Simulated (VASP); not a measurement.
# CdAu (Pm-3m) in VASP: single point with PBEsol

Aim: the single point of CdAu with PBEsol.

Everything below comes from runs of VASP 6.6.1. Logs are shortened: lines on timing, memory, paths and dates and some standing lists are left out, and cuts for length are marked.

## 1. The cell of the first run

It takes space group Pm-3m (No. 221, cubic). The conventional cell has a = 3.318 Å, b = 3.318 Å, c = 3.318 Å, α = 90.00°, β = 90.00°, γ = 90.00°. Within 3.8 Å of Cd (site symmetry m-3m) lie 8 Au at 2.87 Å and 6 Cd at 3.32 Å. Au (site symmetry m-3m) has 8 Cd at 2.87 Å and 6 Au at 3.32 Å within 3.8 Å.

## 2. Single point, PBEsol

File POSCAR:

```
CdAu
1.0
    3.3175604970      0.0000000000      0.0000000000
    0.0000000000      3.3175604970      0.0000000000
    0.0000000000      0.0000000000      3.3175604970
Cd Au
1 1
Direct
    0.5000000000      0.5000000000      0.5000000000
    0.0000000000      0.0000000000      0.0000000000
```

File INCAR.step1:

```
SYSTEM = CdAu
ALGO = Fast
EDIFF = 1E-7
ENCUT = 520
GGA = PS
ISIF = 2
ISMEAR = 0
LASPH = .True.
LCHARG = .True.
LMAXMIX = 4
LREAL = .False.
LWAVE = .False.
NBANDS = 18
NELM = 100
PREC = Accurate
SIGMA = 0.1
```

File KPOINTS.step1:

```
k-points
0
Gamma
  12 12 12
  0 0 0
```

File INCAR.step2:

```
SYSTEM = CdAu
ALGO = Fast
EDIFF = 1E-7
ENCUT = 520
GGA = PS
ICHARG = 11
ISIF = 2
ISMEAR = -5
LASPH = .True.
LCHARG = .False.
LMAXMIX = 4
LORBIT = 11
LREAL = .False.
LWAVE = .False.
NBANDS = 18
NEDOS = 1001
NELM = 100
PREC = Accurate
SIGMA = 0.1
```

File KPOINTS.step2:

```
k-points
0
Gamma
  18 18 18
  0 0 0
```

Potentials or basis: VASP PAW PBE potentials, release 64 (Cd, Au).

The run is started by

```console
cat potpaw_PBE.64/Cd/POTCAR potpaw_PBE.64/Au/POTCAR > POTCAR
cp INCAR.step1 INCAR
cp KPOINTS.step1 KPOINTS
mpirun -np 1 vasp_std > vasp.out
cp INCAR.step2 INCAR
cp KPOINTS.step2 KPOINTS
mpirun -np 1 vasp_std > vasp.out
```

OUTCAR:

```text
SYSTEM = CdAu
   EDIFF = 1E-7
   ENCUT = 520
   GGA = PS
   ICHARG = 11
   ISIF = 2
   ISMEAR = -5
   LASPH = .True.
   LORBIT = 11
   LREAL = .False.
   NELM = 100
   PREC = Accurate

 ion  position               nearest neighbor table
   1  0.500  0.500  0.500-   2 2.87   2 2.87   2 2.87   2 2.87   2 2.87   2 2.87   2 2.87   2 2.87

   2  0.000  0.000  0.000-   1 2.87   1 2.87   1 2.87   1 2.87   1 2.87   1 2.87   1 2.87   1 2.87

  LATTYP: Found a simple cubic cell.
 ALAT       =     3.3175604970

  Lattice vectors:

 A1 = (   3.3175604970,   0.0000000000,   0.0000000000)
 A2 = (   0.0000000000,   3.3175604970,   0.0000000000)
 A3 = (   0.0000000000,   0.0000000000,   3.3175604970)

Analysis of symmetry for initial positions (statically):
=====================================================================
 Subroutine PRICEL returns:
 Original cell was already a primitive cell.

 Routine SETGRP: Setting up the symmetry group for a
 simple cubic supercell.

 Subroutine GETGRP returns: Found 48 space group operations
 (whereof 48 operations were pure point group operations)
 out of a pool of 48 trial point group operations.

The static configuration has the point symmetry O_h .

Analysis of symmetry for dynamics (positions and initial velocities):
=====================================================================
 Subroutine PRICEL returns:
 Original cell was already a primitive cell.

 Routine SETGRP: Setting up the symmetry group for a
 simple cubic supercell.

 Subroutine GETGRP returns: Found 48 space group operations
 (whereof 48 operations were pure point group operations)
 out of a pool of 48 trial point group operations.

The dynamic configuration has the point symmetry O_h .

 Subroutine INISYM returns: Found 48 space group operations
 (whereof 48 operations are pure point group operations),
 and found     1 'primitive' translations

----------------------------------------------------------------------------------------

                                     Primitive cell

  volume of cell :      36.5138

  direct lattice vectors                    reciprocal lattice vectors
     3.317560497  0.000000000  0.000000000     0.301426304  0.000000000  0.000000000
     0.000000000  3.317560497  0.000000000     0.000000000  0.301426304  0.000000000
     0.000000000  0.000000000  3.317560497     0.000000000  0.000000000  0.301426304

  length of vectors
     3.317560497  3.317560497  3.317560497     0.301426304  0.301426304  0.301426304

  position of ions in fractional coordinates (direct lattice)
     0.500000000  0.500000000  0.500000000
     0.000000000  0.000000000  0.000000000

  ion indices of the primitive-cell ions
   primitive index   ion index
                 1           1
                 2           2

----------------------------------------------------------------------------------------

 KPOINTS: k-points

Automatic generation of k-mesh.
 Grid dimensions read from file:
 generate k-points for:   18   18   18

 Generating k-lattice:

  Cartesian coordinates                     Fractional coordinates (reciprocal lattice)
     0.016745906  0.000000000  0.000000000     0.055555556  0.000000000  0.000000000
     0.000000000  0.016745906  0.000000000     0.000000000  0.055555556  0.000000000
     0.000000000  0.000000000  0.016745906     0.000000000  0.000000000  0.055555556

  Length of vectors
     0.016745906  0.016745906  0.016745906

  Shift w.r.t. Gamma in fractional coordinates (k-lattice)
     0.000000000  0.000000000  0.000000000

 TETIRR: Found   2900 inequivalent tetrahedra from    34992

 Subroutine IBZKPT returns following result:
 ===========================================

 Found    220 irreducible k-points:

 Following reciprocal coordinates:
            Coordinates               Weight
  0.000000  0.000000  0.000000      1.000000
  0.055556  0.000000  0.000000      6.000000
  0.111111  0.000000  0.000000      6.000000
  0.166667  0.000000  0.000000      6.000000
  0.222222  0.000000  0.000000      6.000000
  0.277778  0.000000  0.000000      6.000000
[... 16 lines left out ...]
  0.277778  0.111111  0.000000     24.000000
  0.333333  0.111111  0.000000     24.000000
 [... further k-points ...]
   k-points           NKPTS =    220   k-points in BZ     NKDIM =    220   number of bands    NBANDS=     18
   number of dos      NEDOS =   1001   number of ions     NIONS =      2
   total plane-waves  NPLWV =  21952
   dimension x,y,z NGX =    28 NGY =   28 NGZ =   28
   dimension x,y,z NGXF=    56 NGYF=   56 NGZF=   56
   ions per type =               1   1
   NGX,Y,Z   is equivalent  to a cutoff of  14.03, 14.03, 14.03 a.u.
   NGXF,Y,Z  is equivalent  to a cutoff of  28.06, 28.06, 28.06 a.u.
 SYSTEM =  CdAu
   PREC   = accura    normal or accurate (medium, high low for compatibility)
   ISTART =      0    job   : 0-new  1-cont  2-samecut
   ICHARG =     11    charge: 1-file 2-atom 10-const
   ISPIN  =      1    spin polarized calculation?
   LNONCOLLINEAR =      F non collinear calculations
   LSORBIT =      F    spin-orbit coupling
   LASPH  =      T    aspherical Exc in radial PAW
   ENCUT  =  520.0 eV  38.22 Ry    6.18 a.u.   6.17  6.17  6.17*2*pi/ulx,y,z
   NELM   =    100;   NELMIN=  2; NELMDL=  0     # of ELM steps
   EDIFF  = 0.1E-06   stopping-criterion for ELM
   LREAL  =      F    real-space projection
   EDIFFG = 0.1E-05   stopping-criterion for IOM
   NSW    =      0    number of steps for IOM
   IBRION =     -1    ionic relax: 0-MD 1-quasi-New 2-CG
   NFREE  =      0    steps in history (QN), initial steepest desc. (CG)
   ISIF   =      2    stress and relaxation
   ISYM   =      2    0-nonsym 1-usesym 2-fastsym
   POTIM  = 0.5000    time-step for ionic-motion
   TEBEG  =    0.0;   TEEND  =   0.0 temperature during run
   PSTRESS=    0.0 pullay stress
   NELECT =      23.0000    total number of electrons
   NUPDOWN=      -1.0000    fix difference up-down
   EMIN   =  10.00;   EMAX   =-10.00  energy-range for DOS
   EFERMI =   0.00;   METHOD = LEGACY
   ISMEAR =    -5;   SIGMA  =   0.10  broadening in eV -4-tet -1-fermi 0-gaus
   EFERMI_NEDOS =   21; number of points for ismear=-14 and -15
   IALGO  =     68    algorithm
   IMIX   =      4    mixing-type and parameters
     AMIX     =   0.40;   BMIX     =  1.00
     AMIX_MAG =   1.60;   BMIX_MAG =  1.00
  volume/ion in A,a.u.               =      18.26       123.20
  Fermi-wavevector in a.u.,A,eV,Ry     =   1.403348  2.651942 26.795103  1.969385
  Thomas-Fermi vector in A             =   2.526018
   LORBIT       =     11    0 simple, 1 ext, 2 COOP (PROOUT), +10 PAW based schemes
   GGA     = PS    functional components
   LHFCALC =     F    Hartree Fock is set to
   AEXX    =    0.0000 exact exchange contribution
   IVDW    =     0    specifies the selected vdW correction
   LEPSILON=     F    determine dielectric tensor
   LRPA    =     F    only Hartree local field effects (RPA)
 non-spin polarized calculation
 RMM-DIIS sequential band-by-band and
 Fermi weights with tetrahedron method with Bloechl corrections
  energy-cutoff  :      520.00
  volume of cell :       36.51
 maximum number of plane-waves:      1021
 NGX is ok and might be reduce to    28

 number of electron      23.0000005 magnetization

 Free energy of the ion-electron system (eV)
  ---------------------------------------------------
  ext. energy  EPLUGINS =         0.00000000
  ---------------------------------------------------
  free energy    TOTEN  =        -5.46826174 eV

  energy without entropy =       -5.46826174  energy(sigma->0) =       -5.46826174

 E-fermi :   6.2084     XC(G=0): -12.3081

 val. band max:        6.4858892400   @ k =   0.5000   0.5000   0.2222
 cond. band min:       6.2006728733   @ k =   0.2778   0.0556   0.0000
 fundamental gap:     -0.2852163667
 Fermi energy:         6.2084280972

 k-point     1 :       0.0000    0.0000    0.0000
  band No.  band energies     occupation
      1      -3.6010      2.00000
      2      -3.2515      2.00000
      3      -3.2515      2.00000
      4      -2.4798      2.00000
      5      -2.4798      2.00000
      6      -2.4798      2.00000
[... 10 lines left out ...]
     17      18.1584      0.00000
     18      22.5362      0.00000

 k-point     2 :       0.0556    0.0000    0.0000
  band No.  band energies     occupation
      1      -3.5504      2.00000
      2      -3.2432      2.00000
      3      -3.2329      2.00000
      4      -2.4834      2.00000
      5      -2.4834      2.00000
      6      -2.4752      2.00000
[... 10 lines left out ...]
     17      18.3587      0.00000
     18      22.5650      0.00000

 k-point     3 :       0.1111    0.0000    0.0000
  band No.  band energies     occupation
      1      -3.4029      2.00000
      2      -3.2189      2.00000
      3      -3.1757      2.00000
      4      -2.4934      2.00000
      5      -2.4934      2.00000
      6      -2.4620      2.00000
[... 10 lines left out ...]
     17      19.0093      0.00000
     18      22.2153      0.00000

 k-point     4 :       0.1667    0.0000    0.0000
  band No.  band energies     occupation
      1      -3.1966      2.00000
      2      -3.1810      2.00000
      3      -3.0505      2.00000
      4      -2.5088      2.00000
      5      -2.5088      2.00000
      6      -2.4414      2.00000
[... 375 lines left out ...]
      4      -2.5627      2.00000
      5      -2.4157      2.00000
      6      -2.3140      2.00000
[... 10 lines left out ...]
     17      19.9490      0.00000
     18      21.5782      0.00000

 k-point    23 :       0.2778    0.1111    0.0000
  band No.  band energies     occupation
      1      -3.0462      2.00000
      2      -2.8915      2.00000
      3      -2.7330      2.00000
      4      -2.5823      2.00000
      5      -2.4062      2.00000
      6      -1.9826      2.00000
[... 10 lines left out ...]
     17      19.2304      0.00000
     18      21.0834      0.00000

 k-point    24 :       0.3333    0.1111    0.0000
  band No.  band energies     occupation
      1      -3.0006      2.00000
      2      -2.8084      2.00000
      3      -2.7131      2.00000
      4      -2.5992      2.00000
      5      -2.3994      2.00000
      6      -1.5228      2.00000
[... 10 lines left out ...]
     17      18.9012      0.00000
     18      20.4789      0.00000

 [... further k-points ...]

------------------------ aborting loop because EDIFF is reached ----------------------------------------

  FORCE on cell =-STRESS in cart. coord.  units (eV):
  Direction    XX          YY          ZZ          XY          YZ          ZX
  --------------------------------------------------------------------------------------
  -------------------------------------------------------------------------------------
  Total        0.0788175      0.0788175      0.0788175      0.0000000     -0.0000000      0.0000000
  in kB        3.4584099      3.4584099      3.4584099      0.0000000     -0.0000000      0.0000000
  external PRESSURE =       3.4584099 kB  Pullay stress =       0.0000000 kB

 VOLUME and BASIS-vectors are now :
 -----------------------------------------------------------------------------
  energy-cutoff  :      520.00
  volume of cell :       36.51
      direct lattice vectors                 reciprocal lattice vectors
     3.317560497  0.000000000  0.000000000     0.301426304  0.000000000  0.000000000
     0.000000000  3.317560497  0.000000000     0.000000000  0.301426304  0.000000000
     0.000000000  0.000000000  3.317560497     0.000000000  0.000000000  0.301426304

 POSITION                                       TOTAL-FORCE (eV/Angst)
 -----------------------------------------------------------------------------------
      1.65878      1.65878      1.65878         0.000000      0.000000      0.000000
      0.00000      0.00000      0.00000         0.000000      0.000000      0.000000
 -----------------------------------------------------------------------------------
    total drift:                                0.000000      0.000000      0.000000

  FREE ENERGIE OF THE ION-ELECTRON SYSTEM (eV)
  ---------------------------------------------------
  free  energy   TOTEN  =        -5.4682617363 eV

  energy  without entropy=       -5.4682617363  energy(sigma->0) =       -5.46826174

 total charge

# of ion       s       p       d       tot
------------------------------------------
    1        0.460   0.358   9.515  10.332
    2        0.605   0.331   8.734   9.670
--------------------------------------------------
tot          1.064   0.689  18.248  20.001
```

Wall time 3.6 min (1 thread of Intel Xeon 8259CL, shared host); peak memory 0.28 GiB.

What came out:

| Quantity | Value |
| --- | --- |
| Valence electrons inside the program's atomic spheres | Cd 10.33; Au 9.67 |

Caveat: the PAW data sets were made with another functional, which shifts forces and pressure a little; spin-orbit coupling is left out, which moves the levels of the heavy elements.
